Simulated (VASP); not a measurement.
# GaGe3 (Fm-3m) in VASP: a series of runs, part 2 of 2

VASP 6.6.1.

### Step 3. Single point, r2SCAN (strained)

Contents of POSCAR:

```
GaGe3
1.0
    0.0000000000      3.5081904769      3.5081904769
    3.5081904769      0.0000000000      3.5081904769
    3.5081904769      3.5081904769      0.0000000000
Ga Ge
1 3
Direct
    0.0000000000      0.0000000000      0.0000000000
    0.2500000000      0.2500000000      0.2500000000
    0.7500000000      0.7500000000      0.7500000000
    0.5000000000      0.5000000000      0.5000000000
```

Contents of INCAR.step1:

```
PREC = Accurate
ENCUT = 520
ISMEAR = 0
SIGMA = 0.1
LREAL = F
LASPH = T
NELM = 100
NBANDS = 36
GGA = PE
ALGO = Normal
EDIFF = 1E-4
LWAVE = T
LCHARG = F
```

Contents of INCAR.step2:

```
PREC = Accurate
ENCUT = 520
EDIFF = 1E-6
ISMEAR = 0
SIGMA = 0.1
LREAL = F
LASPH = T
NELM = 100
ALGO = Normal
ISIF = 2
LWAVE = F
LCHARG = F
METAGGA = R2SCAN
LMIXTAU = T
NBANDS = 36
ISTART = 1
```

Contents of KPOINTS:

```
Automatic mesh
0
Gamma
  12 12 12
```

Potentials or basis: VASP PAW PBE potentials, release 64 (Ga_d, Ge_d).

Command:

```
cat potpaw_PBE.64/Ga_d/POTCAR potpaw_PBE.64/Ge_d/POTCAR > POTCAR
cp INCAR.step1 INCAR
mpirun -np 1 vasp_std > vasp.out
cp INCAR.step2 INCAR
mpirun -np 1 vasp_std > vasp.out
```

OUTCAR:

```text
PREC = Accurate
   ENCUT = 520
   EDIFF = 1E-6
   ISMEAR = 0
   LREAL = F
   LASPH = T
   NELM = 100
   ISIF = 2
   METAGGA = R2SCAN
   ISTART = 1

 ion  position               nearest neighbor table
   1  0.000  0.000  0.000-
   2  0.250  0.250  0.250-
   3  0.750  0.750  0.750-
   4  0.500  0.500  0.500-

  LATTYP: Found a face centered cubic cell.
 ALAT       =     7.0163809538

  Lattice vectors:

 A1 = (   0.0000000000,   3.5081904769,   3.5081904769)
 A2 = (   3.5081904769,   0.0000000000,   3.5081904769)
 A3 = (   3.5081904769,   3.5081904769,   0.0000000000)

Analysis of symmetry for initial positions (statically):
=====================================================================
 Subroutine PRICEL returns:
 Original cell was already a primitive cell.

 Routine SETGRP: Setting up the symmetry group for a
 face centered cubic supercell.

 Subroutine GETGRP returns: Found 48 space group operations
 (whereof 48 operations were pure point group operations)
 out of a pool of 48 trial point group operations.

The static configuration has the point symmetry O_h .

Analysis of symmetry for dynamics (positions and initial velocities):
=====================================================================
 Subroutine PRICEL returns:
 Original cell was already a primitive cell.

 Routine SETGRP: Setting up the symmetry group for a
 face centered cubic supercell.

 Subroutine GETGRP returns: Found 48 space group operations
 (whereof 48 operations were pure point group operations)
 out of a pool of 48 trial point group operations.

The dynamic configuration has the point symmetry O_h .

 Subroutine INISYM returns: Found 48 space group operations
[... 109 lines left out ...]
   POTIM  = 0.5000    time-step for ionic-motion
   TEBEG  =    0.0;   TEEND  =   0.0 temperature during run
   PSTRESS=    0.0 pullay stress
   NELECT =      55.0000    total number of electrons
   NUPDOWN=      -1.0000    fix difference up-down
   EMIN   =  10.00;   EMAX   =-10.00  energy-range for DOS
   EFERMI =   0.00;   METHOD = LEGACY
   ISMEAR =     0;   SIGMA  =   0.10  broadening in eV -4-tet -1-fermi 0-gaus
   EFERMI_NEDOS =   21; number of points for ismear=-14 and -15
   IALGO  =     38    algorithm
   IMIX   =      4    mixing-type and parameters
     AMIX     =   0.40;   BMIX     =  1.00
     AMIX_MAG =   1.60;   BMIX_MAG =  1.00
  volume/ion in A,a.u.               =      21.59       145.69
  Fermi-wavevector in a.u.,A,eV,Ry     =   1.408540  2.661755 26.993759  1.983985
  Thomas-Fermi vector in A             =   2.530687
   LORBIT       =      0    0 simple, 1 ext, 2 COOP (PROOUT), +10 PAW based schemes
   METAGGA = R2SCAN    functional components
   LHFCALC =     F    Hartree Fock is set to
   AEXX    =    0.0000 exact exchange contribution
   IVDW    =     0    specifies the selected vdW correction
   LEPSILON=     F    determine dielectric tensor
   LRPA    =     F    only Hartree local field effects (RPA)
 non-spin polarized calculation
 Gauss-broadening in eV      SIGMA  =   0.10
  energy-cutoff  :      520.00
  volume of cell :       86.35
 maximum number of plane-waves:      2357
 NGX is ok and might be reduce to    40
   NGX = 19   NGY = 19   NGZ = 19

 number of electron      54.9999989 magnetization

 Free energy of the ion-electron system (eV)
  ---------------------------------------------------
  ext. energy  EPLUGINS =         0.00000000
  ---------------------------------------------------
  free energy    TOTEN  =       -50.88821012 eV

  energy without entropy =      -50.88079613  energy(sigma->0) =      -50.88450313

 E-fermi :   5.0550     XC(G=0): -11.5944

 val. band max:        5.0019868040   @ k =  -0.1667   0.1667   0.0000
 cond. band min:       5.0572729453   @ k =   0.3333   0.2500   0.0000
 fundamental gap:      0.0552861413
 Fermi energy:         5.0550209048

 k-point     1 :       0.0000    0.0000    0.0000
  band No.  band energies     occupation
      1     -20.4024      2.00000
      2     -20.4024      2.00000
      3     -20.3929      2.00000
      4     -20.3929      2.00000
      5     -20.3929      2.00000
      6     -20.3910      2.00000
[... 925 lines left out ...]
     35      11.2471      0.00000
     36      12.1037      0.00000

 [... further k-points ...]
[... 5 lines left out ...]
  --------------------------------------------------------------------------------------
  -------------------------------------------------------------------------------------
  Total       -3.6383868     -3.6383868     -3.6383868      0.0000000      0.0000000     -0.0000000
  in kB      -67.5056249    -67.5056249    -67.5056249      0.0000000      0.0000000     -0.0000000
  external PRESSURE =     -67.5056249 kB  Pullay stress =       0.0000000 kB

 VOLUME and BASIS-vectors are now :
 -----------------------------------------------------------------------------
  energy-cutoff  :      520.00
  volume of cell :       86.35
      direct lattice vectors                 reciprocal lattice vectors
     0.000000000  3.508190477  3.508190477    -0.142523618  0.142523618  0.142523618
     3.508190477  0.000000000  3.508190477     0.142523618 -0.142523618  0.142523618
     3.508190477  3.508190477  0.000000000     0.142523618  0.142523618 -0.142523618

 POSITION                                       TOTAL-FORCE (eV/Angst)
 -----------------------------------------------------------------------------------
      0.00000      0.00000      0.00000        -0.000000     -0.000000     -0.000000
      1.75410      1.75410      1.75410         0.000000      0.000000      0.000000
      5.26229      5.26229      5.26229        -0.000000     -0.000000     -0.000000
      3.50819      3.50819      3.50819        -0.000000     -0.000000     -0.000000
 -----------------------------------------------------------------------------------
    total drift:                               -0.000000      0.000000      0.000000

  FREE ENERGIE OF THE ION-ELECTRON SYSTEM (eV)
  ---------------------------------------------------
  free  energy   TOTEN  =       -50.8882101249 eV

  energy  without entropy=      -50.8807961334  energy(sigma->0) =      -50.88450313
```

OUTCAR.step1:

```text
PREC = Accurate
   ENCUT = 520
   ISMEAR = 0
   LREAL = F
[... 1165 lines left out ...]
      0.00000      0.00000      0.00000        -0.000000     -0.000000     -0.000000
      1.75410      1.75410      1.75410        -0.000000      0.000000      0.000000
      5.26229      5.26229      5.26229         0.000000      0.000000     -0.000000
      3.50819      3.50819      3.50819        -0.000000     -0.000000     -0.000000
 -----------------------------------------------------------------------------------
    total drift:                               -0.000000     -0.000000      0.000000

  FREE ENERGIE OF THE ION-ELECTRON SYSTEM (eV)
  ---------------------------------------------------
  free  energy   TOTEN  =       -15.2773075848 eV

  energy  without entropy=      -15.2691641133  energy(sigma->0) =      -15.27323585
```

It took 14 min on 1 thread of Intel Xeon Platinum 8259CL at 2.50GHz (Skylake/Cascade Lake), shared host; peak memory 0.38 GiB.

What came out:

```
Free energy            : -50.8882 eV
Pressure               : -6.8 GPa
Band gap on the k mesh : zero (an odd number of electrons rules out a gap without spin polarisation)
```

Caveat: the cell differs from its parent crystal (strained); the cell stands under tension; the PAW data sets were made with another functional, which shifts forces and pressure a little.

The gap in the log of VASP goes by the Fermi energy; the results here count the filled bands.